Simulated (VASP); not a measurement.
# BiO (R3m) in VASP: further runs

Aim: see how the results for BiO move with the level of theory and the settings. Levels: PBEsol, LDA, PBE. Tasks: relaxation of cell and atoms, single point.

Program: VASP 6.6.1. These are calculated values, not measurements. Logs are shortened: lines on timing, memory, paths and dates and some standing lists are left out, and cuts for length are marked.

## Step 1: The structure

It takes space group R3m (No. 160, trigonal). Conventional cell: a = 4.000 Å, b = 4.000 Å, c = 9.367 Å, α = 90.00°, β = 90.00°, γ = 120.00°. Around Bi (site symmetry 3m) lie 4 O at 2.41 to 2.44 Å. Around O (site symmetry 3m) lie 4 Bi at 2.41 to 2.44 Å.

The cell comes from a database or a generator and needn't be the stable form of this composition.

## Step 2: Relaxation of cell and atoms, PBEsol

Contents of INCAR:

```
ALGO = Normal ; EDIFF = 1E-6
EDIFFG = -0.005 ; ENCUT = 600
GGA = PS ; IBRION = 2
ISIF = 3 ; ISMEAR = -1
LASPH = True ; LCHARG = False
LREAL = False ; LWAVE = False
NELM = 80 ; NSW = 40
PREC = Accurate ; SIGMA = 0.05
```

Contents of KPOINTS:

```
k-points
0
Gamma
  8 8 8
```

Contents of POSCAR:

```
BiO
1.0
    1.9998985427      1.1546419620      3.1223286876
   -1.9998985427      1.1546419620      3.1223286876
    0.0000000000     -2.3092839240      3.1223286876
Bi O
1 1
Direct
    0.0072720000      0.0072720000      0.0072720000
    0.2677280000      0.2677280000      0.2677280000
```

Potentials or basis: VASP PAW PBE potentials, release 64 (Bi_d, O).

Command:

```console
$ cat potpaw_PBE.64/Bi_d/POTCAR potpaw_PBE.64/O/POTCAR > POTCAR
$ mpirun -np 1 vasp_std > vasp.out
```

OUTCAR:

```text
EDIFF = 1E-6
   EDIFFG = -0.005
   ENCUT = 600
   GGA = PS
   IBRION = 2
   ISIF = 3
   ISMEAR = -1
   LASPH = True
   LREAL = False
   NELM = 80
   NSW = 40
   PREC = Accurate

 ion  position               nearest neighbor table
   1  0.007  0.007  0.007-   2 2.41   2 2.41   2 2.41   2 2.44
   2  0.268  0.268  0.268-   1 2.41   1 2.41   1 2.41   1 2.44

  LATTYP: Found a trigonal (rhomboedric) cell.
 ALAT       =     3.8835201396
 COS(alpha) =     0.4696106438

  Lattice vectors:

 A1 = (   1.9998985427,   1.1546419620,   3.1223286876)
 A2 = (  -1.9998985427,   1.1546419620,   3.1223286876)
 A3 = (   0.0000000000,  -2.3092839240,   3.1223286876)

Analysis of symmetry for initial positions (statically):
=====================================================================
 Subroutine PRICEL returns:
 Original cell was already a primitive cell.

 Routine SETGRP: Setting up the symmetry group for a
 trigonal (rhombohedral) supercell.

 Subroutine GETGRP returns: Found  6 space group operations
 (whereof  6 operations were pure point group operations)
 out of a pool of 12 trial point group operations.

The static configuration has the point symmetry C_3v.

Analysis of symmetry for dynamics (positions and initial velocities):
=====================================================================
 Subroutine PRICEL returns:
 Original cell was already a primitive cell.

 Routine SETGRP: Setting up the symmetry group for a
 trigonal (rhombohedral) supercell.

 Subroutine GETGRP returns: Found  6 space group operations
 (whereof  6 operations were pure point group operations)
 out of a pool of 12 trial point group operations.

The dynamic configuration has the point symmetry C_3v.

 Subroutine INISYM returns: Found  6 space group operations
 (whereof  6 operations are pure point group operations),
 and found     1 'primitive' translations

----------------------------------------------------------------------------------------

                                     Primitive cell

  volume of cell :      43.2599

  direct lattice vectors                    reciprocal lattice vectors
     1.999898543  1.154641962  3.122328688     0.250012683  0.144344890  0.106757925
    -1.999898543  1.154641962  3.122328688    -0.250012683  0.144344890  0.106757925
     0.000000000 -2.309283924  3.122328688     0.000000000 -0.288689779  0.106757925

  length of vectors
     3.883520140  3.883520140  3.883520140     0.307797082  0.307797082  0.307797082

  position of ions in fractional coordinates (direct lattice)
     0.007272000  0.007272000  0.007272000
     0.267728000  0.267728000  0.267728000

  ion indices of the primitive-cell ions
   primitive index   ion index
                 1           1
                 2           2

----------------------------------------------------------------------------------------

 KPOINTS: k-points

Automatic generation of k-mesh.
 Grid dimensions read from file:
 generate k-points for:    8    8    8

 Generating k-lattice:

  Cartesian coordinates                     Fractional coordinates (reciprocal lattice)
     0.031251585  0.018043111  0.013344741     0.125000000  0.000000000  0.000000000
    -0.031251585  0.018043111  0.013344741     0.000000000  0.125000000  0.000000000
     0.000000000 -0.036086222  0.013344741     0.000000000  0.000000000  0.125000000

  Length of vectors
     0.038474635  0.038474635  0.038474635

  Shift w.r.t. Gamma in fractional coordinates (k-lattice)
     0.000000000  0.000000000  0.000000000

 Subroutine IBZKPT returns following result:
 ===========================================

 Found     65 irreducible k-points:

 Following reciprocal coordinates:
            Coordinates               Weight
  0.000000  0.000000  0.000000      1.000000
  0.125000 -0.000000  0.000000      6.000000
  0.250000 -0.000000  0.000000      6.000000
  0.375000 -0.000000  0.000000      6.000000
  0.500000 -0.000000  0.000000      3.000000
  0.125000  0.125000  0.000000      6.000000
[... 16 lines left out ...]
  0.250000  0.125000  0.125000      6.000000
  0.375000  0.125000  0.125000      6.000000
 [... further k-points ...]
   k-points           NKPTS =     65   k-points in BZ     NKDIM =     65   number of bands    NBANDS=     14
   number of dos      NEDOS =    301   number of ions     NIONS =      2
   total plane-waves  NPLWV =  32768
   dimension x,y,z NGX =    32 NGY =   32 NGZ =   32
   dimension x,y,z NGXF=    64 NGYF=   64 NGZF=   64
   ions per type =               1   1
   NGX,Y,Z   is equivalent  to a cutoff of  13.70, 13.70, 13.70 a.u.
   NGXF,Y,Z  is equivalent  to a cutoff of  27.40, 27.40, 27.40 a.u.
 SYSTEM =  unknown system
   PREC   = accura    normal or accurate (medium, high low for compatibility)
   ISTART =      0    job   : 0-new  1-cont  2-samecut
   ICHARG =      2    charge: 1-file 2-atom 10-const
   ISPIN  =      1    spin polarized calculation?
   LNONCOLLINEAR =      F non collinear calculations
   LSORBIT =      F    spin-orbit coupling
   LASPH  =      T    aspherical Exc in radial PAW
   ENCUT  =  600.0 eV  44.10 Ry    6.64 a.u.   7.76  7.76  7.76*2*pi/ulx,y,z
   NELM   =     80;   NELMIN=  2; NELMDL= -5     # of ELM steps
   EDIFF  = 0.1E-05   stopping-criterion for ELM
   LREAL  =      F    real-space projection
   EDIFFG = -.5E-02   stopping-criterion for IOM
   NSW    =     40    number of steps for IOM
   IBRION =      2    ionic relax: 0-MD 1-quasi-New 2-CG
   NFREE  =      1    steps in history (QN), initial steepest desc. (CG)
   ISIF   =      3    stress and relaxation
   ISYM   =      2    0-nonsym 1-usesym 2-fastsym
   POTIM  = 0.5000    time-step for ionic-motion
   TEBEG  =    0.0;   TEEND  =   0.0 temperature during run
   PSTRESS=    0.0 pullay stress
   NELECT =      21.0000    total number of electrons
   NUPDOWN=      -1.0000    fix difference up-down
   EMIN   =  10.00;   EMAX   =-10.00  energy-range for DOS
   EFERMI =   0.00;   METHOD = LEGACY
   ISMEAR =    -1;   SIGMA  =   0.05  broadening in eV -4-tet -1-fermi 0-gaus
   EFERMI_NEDOS =   21; number of points for ismear=-14 and -15
   IALGO  =     38    algorithm
   IMIX   =      4    mixing-type and parameters
     AMIX     =   0.40;   BMIX     =  1.00
     AMIX_MAG =   1.60;   BMIX_MAG =  1.00
  volume/ion in A,a.u.               =      21.63       145.97
  Fermi-wavevector in a.u.,A,eV,Ry     =   1.286628  2.431374 22.523229  1.655411
  Thomas-Fermi vector in A             =   2.418691
   LORBIT       =      0    0 simple, 1 ext, 2 COOP (PROOUT), +10 PAW based schemes
   GGA     = PS    functional components
   LHFCALC =     F    Hartree Fock is set to
   AEXX    =    0.0000 exact exchange contribution
   IVDW    =     0    specifies the selected vdW correction
   LEPSILON=     F    determine dielectric tensor
   LRPA    =     F    only Hartree local field effects (RPA)
 conjugate gradient relaxation of ions
 non-spin polarized calculation
  energy-cutoff  :      600.00
  volume of cell :       43.26
 maximum number of plane-waves:      1458
   NGX = 15   NGY = 15   NGZ = 15

--------------------------------------- Ionic step        1  -------------------------------------------

 number of electron      20.9999999 magnetization

 Free energy of the ion-electron system (eV)
  ---------------------------------------------------
  ext. energy  EPLUGINS =         0.00000000
  ---------------------------------------------------
  free energy    TOTEN  =       -10.59183478 eV

  energy without entropy =      -10.58097271  energy(sigma->0) =      -10.58640374

 E-fermi :   6.5081     XC(G=0):  -9.9848

 val. band max:        6.4598094693   @ k =   0.5000   0.3750   0.2500
 cond. band min:       6.5601549663   @ k =   0.3750   0.3750   0.2500
 fundamental gap:      0.1003454971
 Fermi energy:         6.5081196842

 k-point     1 :       0.0000    0.0000    0.0000
  band No.  band energies     occupation
      1     -17.2730      2.00000
      2     -17.2730      2.00000
      3     -17.2553      2.00000
      4     -17.2318      2.00000
      5     -17.2318      2.00000
      6     -13.0767      2.00000
      7      -3.8374      2.00000
      8       2.1339      2.00000
      9       2.1339      2.00000
     10       2.3940      2.00000
     11       8.5701      0.00000
     12       8.5701      0.00000
     13       8.8782      0.00000
     14      11.7638      0.00000
[... 377 lines left out ...]
      1     -17.3178      2.00000
      2     -17.2552      2.00000
      3     -17.2499      2.00000
      4     -17.2325      2.00000
      5     -17.2123      2.00000
      6     -12.5852      2.00000
      7      -4.5365      2.00000
      8       1.2856      2.00000
      9       1.8178      2.00000
     10       2.6458      2.00000
     11       6.5987      0.28079
     12       8.5297      0.00000
     13       9.1227      0.00000
     14      14.2185      0.00000

 [... further k-points ...]

------------------------ aborting loop because EDIFF is reached ----------------------------------------

  FORCE on cell =-STRESS in cart. coord.  units (eV):
  Direction    XX          YY          ZZ          XY          YZ          ZX
  --------------------------------------------------------------------------------------
  -------------------------------------------------------------------------------------
  Total       -0.7996576     -0.7996576     -0.7676147      0.0000000     -0.0000000      0.0000000
  in kB      -29.6162099    -29.6162099    -28.4294641      0.0000000     -0.0000000      0.0000000
  external PRESSURE =     -29.2206280 kB  Pullay stress =       0.0000000 kB
[... 203 lines left out ...]
--------------------------------------- Ionic step        7  -------------------------------------------

 number of electron      21.0000006 magnetization

 Free energy of the ion-electron system (eV)
  ---------------------------------------------------
  ext. energy  EPLUGINS =         0.00000000
  ---------------------------------------------------
  free energy    TOTEN  =       -10.60636374 eV

  energy without entropy =      -10.59548303  energy(sigma->0) =      -10.60092338

 E-fermi :   6.9314     XC(G=0): -10.1552

 val. band max:        6.8862466281   @ k =   0.5000   0.3750   0.2500
 cond. band min:       6.9820438873   @ k =  -0.2500   0.5000   0.2500
 fundamental gap:      0.0957972592
 Fermi energy:         6.9314382612

 k-point     1 :       0.0000    0.0000    0.0000
  band No.  band energies     occupation
      1     -16.8738      2.00000
      2     -16.8738      2.00000
      3     -16.8544      2.00000
      4     -16.8233      2.00000
      5     -16.8233      2.00000
      6     -12.9295      2.00000
      7      -3.3854      2.00000
      8       2.4114      2.00000
      9       2.4114      2.00000
     10       2.6447      2.00000
     11       9.0574      0.00000
     12       9.0574      0.00000
     13       9.4675      0.00000
     14      12.3550      0.00000
[... 377 lines left out ...]
      1     -16.9308      2.00000
      2     -16.8531      2.00000
      3     -16.8465      2.00000
      4     -16.8248      2.00000
      5     -16.8023      2.00000
      6     -12.3830      2.00000
      7      -4.1722      2.00000
      8       1.5200      2.00000
      9       2.0850      2.00000
     10       2.9611      2.00000
     11       7.0303      0.24312
     12       9.0503      0.00000
     13       9.6318      0.00000
     14      14.7511      0.00000

 [... further k-points ...]

------------------------ aborting loop because EDIFF is reached ----------------------------------------

  FORCE on cell =-STRESS in cart. coord.  units (eV):
  Direction    XX          YY          ZZ          XY          YZ          ZX
  --------------------------------------------------------------------------------------
  -------------------------------------------------------------------------------------
  Total       -0.0062730     -0.0062730     -0.0008262      0.0000000      0.0000000      0.0000000
  in kB       -0.2406746     -0.2406746     -0.0316996      0.0000000      0.0000000      0.0000000
  external PRESSURE =      -0.1710163 kB  Pullay stress =       0.0000000 kB
[... 17 lines left out ...]
  FREE ENERGIE OF THE ION-ELECTRON SYSTEM (eV)
  ---------------------------------------------------
  free  energy   TOTEN  =       -10.6063637406 eV

  energy  without entropy=      -10.5954830277  energy(sigma->0) =      -10.60092338

 reached required accuracy - stopping structural energy minimisation
```

It took 84 s on 1 thread of AMD EPYC 9R45 (Zen 5), shared host; peak memory 0.19 GiB.

What came out:

```
Free energy                            : -10.6064 eV
Relaxed volume                         : 20.88 Å³/atom
Relaxed cell                           : a = 3.834 Å, b = 3.834 Å, c = 3.834 Å, α = 62.15°, β = 62.15°, γ = 62.15°
Space group after relaxing (to 0.05 Å) : R3m (No. 160)
Energy gained by relaxing              : 7.3 meV/atom
Ionic steps                            : 7
Pressure after relaxing                : 0.0 GPa
Band gap on the k mesh                 : none (metal or under the smearing width)
```

Forces on the atoms (eV/Å):
```
Bi   0.000  0.000 -0.002
O    0.000  0.000  0.002
```

Step by step:
| step | energy change (eV) | largest force (eV/Å) | pressure (GPa) | volume (Å³) |
| --- | --- | --- | --- | --- |
| 1 | 0.0000 | 0.0356 | -2.92 | 43.26 |
| 2 | -0.0089 | 0.0051 | 2.05 | 40.84 |
| 3 | -0.0144 | 0.0177 | -0.01 | 41.73 |
| 4 | -0.0144 | 0.0170 | 0.03 | 41.70 |
| 5 | -0.0145 | 0.0098 | 0.06 | 41.70 |
| 6 | -0.0145 | 0.0032 | 0.07 | 41.69 |
| 7 | -0.0145 | 0.0024 | -0.02 | 41.76 |

Final structure:
```cif
data_structure
_symmetry_space_group_name_H-M 'P 1'
_symmetry_Int_Tables_number 1
_cell_length_a 3.8337
_cell_length_b 3.8337
_cell_length_c 3.8337
_cell_angle_alpha 62.154
_cell_angle_beta 62.154
_cell_angle_gamma 62.154
_cell_volume 41.76
loop_
_atom_site_label
_atom_site_type_symbol
_atom_site_fract_x
_atom_site_fract_y
_atom_site_fract_z
_atom_site_occupancy
Bi1 Bi 0.00763 0.00763 0.00763 1
O1 O 0.26737 0.26737 0.26737 1
```

Caveat: the PAW data sets were made with another functional, which shifts forces and pressure a little; spin-orbit coupling is left out, which moves the levels of the heavy elements; an odd number of electrons without spin polarisation forces a metal; a magnetic or distorted state may lie lower.

(Continued in part 2 of 2.)
